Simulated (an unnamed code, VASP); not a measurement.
## CrTe in two plane-wave programs

Wanted: the spread between two codes on one cell, functional and k mesh. The cell comes out of the VASP series on this material, whose earlier steps may have relaxed, scaled or displaced it; both programs get it as it stands.

Main program and level: unnamed code; plane waves, with VASP 6.6.1 beside it; relaxation of cell and atoms at PBEsol with D3(BJ) and relaxation of cell and atoms at PBEsol, DFT+U.

## Step 1: Set-up

The structure is hexagonal, space group P6_3/mmc (No. 194). The conventional cell has a = 3.955 Å, b = 3.955 Å, c = 5.754 Å, α = 90.00°, β = 90.00°, γ = 120.00°. Nearest to Te lie 6 Cr at 2.70 Å. Nearest to Cr lie 6 Te at 2.70 Å and 2 Cr at 2.88 Å. Farther neighbours and most contacts between anions are not listed.

## Step 2: unnamed code: relaxation of cell and atoms, PBEsol with D3(BJ)

The unnamed code runs on its default PAW (the set named soft_2) files.

The relaxed volume is the usual yardstick between codes: its relative difference is about their pressure difference at one cell divided by the bulk modulus.

Contents of input.yaml:

```yaml
crystal:
  lattice:
    - [3.9553551865, 0.0, 0.0]
    - [-1.9776775933, 3.4254380725, 0.0]
    - [0.0, 0.0, 5.7536257428]
  atoms:
    - { symbol: Te, position: [0.6666666667, 0.3333333333, 0.75] }
    - { symbol: Te, position: [0.3333333333, 0.6666666667, 0.25] }
    - { symbol: Cr, position: [0.0, 0.0, 0.5], spin: 3.0 }
    - { symbol: Cr, position: [0.0, 0.0, 0.0], spin: 3.0 }
hamiltonian:
  xc: pbesol
  pseudopotentials: { kind: paw }
  dispersion: d3bj
magnetization:
  spin_polarized: true
kpoints:
  mp_grid: { grid: [10, 10, 6] }
scf:
  occupations: { method: gaussian, width: 0.05 }
relax:
  f_tol: 0.01
  max_steps: 60
  cell: { stress_tol: 0.05 }
output:
  forces: true
  stress: true
```

Run with:

```
$ dft run input.yaml --threads 4 --pin off --max-ram 9216MiB --backend cpu --events-out ev --progress --plain --runs-dir out
```

Numbers of over 12 decimals in the logs are rounded to 6 here.

Output:

```text
Engine: dft, aarch64-unknown-linux-gnu
Pseudopotentials: kind: paw
Pseudopotential: Te, paw, valence charge 16, recommended cutoff 420 eV (normal), Te.paw
Pseudopotential: Cr, paw, valence charge 14, recommended cutoff 420 eV (normal), Cr.paw
Functional definition: PBEsol
  exchange = pbesol_x
  correlation = pbesol_c
Crystal: 4 atoms, lattice volume = 77.955 Å³
Basis set: ecut = 420 eV, 1555 PW (Γ), exchange–correlation on 54×54×80 points (8 copies of the dense FFT grid, shifted against one another)
Bands: 40, of which v1, the nominal top of the filled ones, is band 30 counted from 1 (29 counted from 0)
Symmetry: 24 space group operations
Space group: P63/mmc (ITA 194), of the structure as read, at distance tolerance 4.3e-5 Å
Magnetic group: BNS 194.263 (UNI 1493), of the structure as read, at distance tolerance 4.3e-5 Å
k-points: 56 of 600
Non-local potential: Te, projectors of the file, l = 0: 2, l = 1: 2, l = 2: 2, l = 3: 2
Non-local potential: Cr, projectors of the file, l = 0: 3, l = 1: 2, l = 2: 3, l = 3: 1
PAW form: soft (Blöchl's): semilocal exchange-correlation on the pseudo side does not see the compensation charge
PAW frozen core: Te, regenerated for the run's functional, and the local potential with it (the file was generated under x = pbe(κ = 0.804, μ = 0.219515), c = pbe(β = 0.066725))
PAW frozen core: Cr, regenerated for the run's functional, and the local potential with it (the file was generated under x = pbe(κ = 0.804, μ = 0.219515), c = pbe(β = 0.066725))
PAW one-centre angular grid: Te, 590 points (default); XC on 64 Gauss nodes
PAW one-centre angular grid: Cr, 590 points (default); XC on 64 Gauss nodes
Initial density: superposition of atomic densities (chi_scale 0.1, normalization cell)
Starting moments: Σ|m| = 6 μB on 2 of 4 sites
Initial wavefunctions: pseudopotential atomic-orbital guess
Functional: x = pbesol(κ = 0.804, μ = 0.123457), c = pbesol(β = 0.046)
SCF iter   1: F=—  HF=-20504.484384 eV  |F-HF|=—  |Δ(HF+E_count)|=         —  Δρ=4.87e-2 (↑4.87e-2 ↓3.84e-2)  dr2=5.52e0  dr2_m=9.79e-2  M=5.558 μB ∫|m|=5.749 μB  β_m=0.30  ethr=3.10e-3  ⟨swp⟩=6.7  Hψ=17577  notcnv=0  defer=1
Mixer restart at iter 1: flushing history
preconditioner: auto → Kerker (q_TF=auto, 2.612 Å⁻¹)  [metal: Δε(μ)=0.006 eV  Ē_g=7.990 eV  σ=0.050 eV  W_gap=0.07  n_scr=22 (ndim 8)  ℏωp=20.6 eV  f_vac=0.000  D(μ)=3.76/eV (n_scr^D=34)]
spin=Collinear: Kerker preconditioning applied to the charge; magnetization (m = ρ↑ − ρ↓) channel mixes plain (no charge-response kernel on spin).
SCF iter   2: F=—  HF=-20503.283822 eV  |F-HF|=—  |Δ(HF+E_count)|=    1.20e0  Δρ=2.51e-2 (↑1.84e-2 ↓2.51e-2)  dr2=1.28e0  dr2_m=6.63e-2  M=5.687 μB ∫|m|=5.909 μB  β_m=0.41  ethr=3.10e-3  ⟨swp⟩=2.7  Hψ=7565  notcnv=0  defer=328
SCF iter   3: F=—  HF=-20502.892183 eV  |F-HF|=—  |Δ(HF+E_count)|=   3.92e-1  Δρ=1.21e-2 (↑1.21e-2 ↓1.20e-2)  dr2=1.22e-1  dr2_m=6.42e-2  M=5.791 μB ∫|m|=6.069 μB  β_m=0.71  ethr=2.13e-3  ⟨swp⟩=2.0  Hψ=5807  notcnv=0  defer=328
SCF iter   4: F=—  HF=-20502.959131 eV  |F-HF|=—  |Δ(HF+E_count)|=         —  Δρ=1.27e-2 (↑1.27e-2 ↓6.34e-3)  dr2=4.66e-2  dr2_m=6.30e-2  M=6.128 μB ∫|m|=6.493 μB  β_m=0.71  ethr=2.03e-4  ⟨swp⟩=2.2  Hψ=8557  notcnv=0  defer=326
Mixer restart at iter 4: flushing history
SCF iter   5: F=—  HF=-20502.946787 eV  |F-HF|=—  |Δ(HF+E_count)|=   1.23e-2  Δρ=2.13e-3 (↑1.53e-3 ↓2.13e-3)  dr2=4.92e-3  dr2_m=1.35e-3  M=6.101 μB ∫|m|=6.466 μB  β_m=0.74  ethr=7.77e-5  ⟨swp⟩=2.2  Hψ=8290  notcnv=0  defer=326
SCF iter   6: F=—  HF=-20502.945842 eV  |F-HF|=—  |Δ(HF+E_count)|=   9.44e-4  Δρ=2.65e-3 (↑2.65e-3 ↓9.36e-4)  dr2=4.30e-3  dr2_m=2.08e-3  M=6.140 μB ∫|m|=6.514 μB  β_m=0.72  ethr=8.20e-6  ⟨swp⟩=2.0  Hψ=8582  notcnv=0  defer=327
SCF iter   7: F=—  HF=-20502.944289 eV  |F-HF|=—  |Δ(HF+E_count)|=   1.55e-3  Δρ=7.65e-4 (↑7.65e-4 ↓2.90e-4)  dr2=6.74e-4  dr2_m=7.45e-5  M=6.129 μB ∫|m|=6.502 μB  β_m=0.86  ethr=7.16e-6  ⟨swp⟩=2.2  Hψ=6959  notcnv=0  defer=327
SCF iter   8: F=—  HF=-20502.944640 eV  |F-HF|=—  |Δ(HF+E_count)|=   3.50e-4  Δρ=1.59e-4 (↑1.59e-4 ↓1.39e-4)  dr2=1.04e-4  dr2_m=1.59e-7  M=6.134 μB ∫|m|=6.507 μB  β_m=0.93  ethr=1.12e-6  ⟨swp⟩=2.1  Hψ=6249  notcnv=0  defer=327
[...]
SCF iter  10: F=—  HF=-20502.944631 eV  |F-HF|=—  |Δ(HF+E_count)|=   1.60e-6  Δρ=2.61e-5 (↑2.61e-5 ↓2.27e-5)  dr2=2.45e-6  dr2_m=7.00e-9  M=6.135 μB ∫|m|=6.508 μB  β_m=0.98  ethr=1.90e-8  ⟨swp⟩=1.8  Hψ=4991  notcnv=0  defer=326
SCF iter  11: F=—  HF=-20502.944631 eV  |F-HF|=—  |Δ(HF+E_count)|=   4.11e-7  Δρ=1.23e-5 (↑1.23e-5 ↓6.48e-6)  dr2=3.79e-7  dr2_m=7.72e-9  M=6.134 μB ∫|m|=6.508 μB  β_m=0.98  ethr=4.08e-9  ⟨swp⟩=1.9  Hψ=5054  notcnv=0  defer=326
SCF iter  12: F=—  HF=-20502.944631 eV  |F-HF|=—  |Δ(HF+E_count)|=   5.71e-9  Δρ=3.63e-6 (↑3.63e-6 ↓8.56e-7)  dr2=1.14e-8  dr2_m=2.53e-9  M=6.134 μB ∫|m|=6.508 μB  β_m=0.99  ethr=6.31e-10  ⟨swp⟩=2.0  Hψ=5685  notcnv=0  defer=326
SCF iter  13: F=-20502.944631 eV  HF=-20502.944631 eV  |F-HF|=2.66e-9  |Δ(HF+E_count)|=   1.27e-9  Δρ=1.06e-6 (↑1.06e-6 ↓6.04e-7)  dr2=3.02e-9  dr2_m=4.26e-11  M=6.134 μB ∫|m|=6.508 μB  ethr=1.90e-11  ⟨swp⟩=1.8  Hψ=11328  notcnv=0
SCF 1 converged in 13 iterations: F = -20502.944631 eV  dr2 = 3.02e-9
  greatest PAW one-centre occupation: 1.000 electrons in one spin orbital (limit 2), on the Cr atom at site 3 (counted from 0), in its partial waves of l = 0
relax step   1: F+E_penalty+E_count = -20502.94463120 eV  Δ(F+E_penalty+E_count) = +0.000e0 eV  max|allowed force component| = 2.544e-17 eV/Å  Δτ_max = 0.0000 Å  P = +0.044 GPa  Ω = 77.955 Å³  (13 SCF iters, dr2 threshold 1.00e-7 eV, accepted)
Initial density: handed on by an earlier stage of this run
Starting moments: Σ|m| = 6 μB on 2 of 4 sites; this step starts from the density that it was given
Initial wavefunctions: pseudopotential atomic-orbital guess (no wavefunctions were taken with the density)
iter 1 solved again at ethr=4.21e-8 eV; its pass at ethr=3.10e-3 eV (dr2=2.52e-5 eV) is discarded
SCF iter   1: F=—  HF=-20502.944629 eV  |F-HF|=—  |Δ(HF+E_count)|=         —  Δρ=3.25e-7 (↑3.25e-7 ↓2.45e-7)  dr2=2.13e-10  dr2_m=8.66e-12  M=6.134 μB ∫|m|=6.508 μB  β_m=0.65  ethr=4.21e-8  ⟨swp⟩=3.9  Hψ=28956  notcnv=0
eigensolver tolerance schedule: the retry pair's looser diagonalisation over-reported the residual by 118355.37 of it (diagonalisation noise at an unbounded share of the residual, at the tolerance the schedule requests for it); recorded, not acted on — ethr = c·dr2/N_el stays at c = 1.0e-1
preconditioner: auto → none  [metal: Δε(μ)=0.030 eV  Ē_g=7.787 eV  σ=0.050 eV  W_gap=0.31  n_scr=8 (ndim 8)  ℏωp=20.6 eV  f_vac=0.000  D(μ)=2.38/eV (n_scr^D=22)]
SCF iter   2: F=—  HF=-20502.944631 eV  |F-HF|=—  |Δ(HF+E_count)|=   1.77e-6  Δρ=1.48e-7 (↑1.48e-7 ↓1.41e-7)  dr2=4.96e-11  dr2_m=2.62e-12  M=6.134 μB ∫|m|=6.508 μB  β_m=0.49  ethr=1.00e-12  ⟨swp⟩=3.7  Hψ=10960  notcnv=0
SCF iter   3: F=—  HF=-20502.944631 eV  |F-HF|=—  |Δ(HF+E_count)|=  4.73e-11  Δρ=8.22e-8 (↑8.22e-8 ↓7.72e-8)  dr2=9.39e-12  dr2_m=1.59e-12  M=6.134 μB ∫|m|=6.508 μB  β_m=0.70  ethr=1.00e-12  ⟨swp⟩=1.0  Hψ=4480  notcnv=0
SCF iter   4: F=—  HF=-20502.944631 eV  |F-HF|=—  |Δ(HF+E_count)|=  5.82e-11  Δρ=5.20e-8 (↑5.20e-8 ↓2.20e-8)  dr2=5.62e-12  dr2_m=2.10e-13  M=6.134 μB ∫|m|=6.508 μB  β_m=0.61  ethr=1.00e-12  ⟨swp⟩=1.0  Hψ=4480  notcnv=0
SCF iter   5: F=-20502.944631 eV  HF=-20502.944631 eV  |F-HF|=7.28e-12  |Δ(HF+E_count)|=  1.46e-11  Δρ=4.26e-8 (↑4.26e-8 ↓3.92e-8)  dr2=9.32e-12  dr2_m=1.58e-14  M=6.134 μB ∫|m|=6.508 μB  ethr=1.00e-12  ⟨swp⟩=3.0  Hψ=13156  notcnv=0
SCF 2 converged in 5 iterations: F = -20502.944631 eV  dr2 = 9.32e-12
  greatest PAW one-centre occupation: 1.000 electrons in one spin orbital (limit 2), on the Cr atom at site 2 (counted from 0), in its partial waves of l = 0
relax step   2: F+E_penalty+E_count = -20502.94463121 eV  Δ(F+E_penalty+E_count) = -2.212e-9 eV  max|allowed force component| = 2.776e-17 eV/Å  Δτ_max = 0.0000 Å  P = +0.044 GPa  Ω = 77.955 Å³  stress off target by 4.86e-2 GPa  SCF on the basis re-selected at this cell (its energy is not comparable with the rows above)  (5 SCF iters)
basis re-selected at this cell: Δ(F+E_penalty+E_count) = -2.212e-9 eV, ΔP = -0.000 GPa vs the last step (what re-selecting the basis moved, of the pressure what is left beyond the Pulay correction that the steps carried, after the strain that the cell walked since its last selection, with what the two solves' SCF thresholds leave and, on support functions, any second-order correction that the steps lacked; it is no m [...]
an SCF from antiferromagnetic starting moments (0.00, 0.00, -3.00, 3.00 Bohr magnetons, atom by atom) was not made, so that it is not known whether that order lies lower: the deck asks for what bars it, or types moments that do (magnetization.spin_polarized, in the input reference, names some of the keys), or the run goes by scf.lower_state_search: light, the default, which as a rule tries one only behind a close tha [...]
SCF converged after 5 iterations
Magnetization: 6.1343 μB (33.0671 up, 26.9329 down)
Absolute magnetization: 6.5135 μB (∫|ρ↑−ρ↓|, with the PAW one-centre terms)
Spin contamination: 0.1235 ħ² per cell (⟨S²⟩ above its minimum at these occupations)
Per-site moments (μB) at R_I (Å): [(-0.061082, 1.113288), (-0.061082, 1.113288), (2.854426, 1.113288), (2.854426, 1.113288)]
Free energy (F): -20502.944631 eV
Harris-Foulkes:  -20502.944631 eV  (|F-HF|=7.28e-12)
Internal energy: -20502.941656 eV  (E = F + TS)
E sigma→0 (E₀):  -20502.943144 eV
Entropy (-TS):   -0.002975 eV (-0.744 meV/atom)
Fermi energy:    14.808811 eV
--- Per-component energies (eV) ---
  E_band       = -776.977544
  E_kinetic    = 1056.112093
  E_local      = -4977.207804  (includes V_loc(G=0)·N_el)
  E_nonlocal   = -442.764431
  E_hartree    = 2703.118242
  E_xc         = -524.971313
  E_vxc        = -564.964843  (∫ρ·V_xc dr)
  E_paw        = -11514.798809  (= ΣΔE_a)
  E_vpaw       = -1254.389524  (= ΣTr[D̂ρ^β])
  E_aug_tail   = 0.000302  (compensation charges beyond the density's cutoff)
  E_ewald      = -6801.635919
  E_disp       = -1.863647  (pairwise vdW)
  E_core_change = 1.069629  (= ΣΔE_core)
  E_smearing   = -0.002975  (= −TS)
  E_closure    = -0.000000  (closes the sum)
  Σ components = -20502.944631   (vs F -20502.944631, Δ=0.00e0)
--- Forces (eV/Å), atoms counted from 1 ---
  atom   1  Te    -0.00000000     0.00000000     0.00000000
  atom   2  Te     0.00000000    -0.00000000     0.00000000
  atom   3  Cr    -0.00000000     0.00000000     0.00000000
  atom   4  Cr    -0.00000000     0.00000000     0.00000000
  max |Σ_I F_I| component: 2.10e-30 eV/Å
--- Stress (GPa, compression-positive) ---
        0.048619      -0.000000       0.000000
       -0.000000       0.048619       0.000000
        0.000000       0.000000       0.034270
  P = ⅓ Tr σ = 0.0438 GPa (0.438 kbar)
--- Relaxed structure (1 steps of the walk, 1 accepted, 1 SCFs on fresh bases) ---
  F+E_penalty+E_count = -20502.94463121 eV   max|allowed force component| = 2.776e-17 eV/Å   (the final SCF, on the basis selected at the relaxed cell)
  cell:  # Å, volume = 77.9549 Å³
    - [3.955355, 2.886755211940773e-11, 0.0]
    - [-1.977678, 3.425438, 0.0]
    - [0.0, 0.0, 5.7536257428]
  atoms:
    - { symbol: Te, position: [0.666667, 0.333333, 0.750000] }
    - { symbol: Te, position: [0.333333, 0.666667, 0.250000] }
    - { symbol: Cr, position: [0.0, 0.0, 0.500000] }
    - { symbol: Cr, position: [0.0, 0.0, 0.0] }
```

Wall time 11 s (4 threads of Arm Neoverse V1, shared host); peak memory 0.6 GiB; 40 s of CPU time.

(Part 1 of 3 ends here.)

[Lines on the potential files, build, host, timing and source positions are cut from VASP's logs without a mark.]

[Logs are printed without paths, hosts, clocks, repeated set-up lines and the standing remarks that a program may print on its own settings, such as how far it seeks lower states.]

[Hosts, paths, dates, database ids (printed as entryN), source tags and the programs' standing remarks are cut or masked in the printed files.]
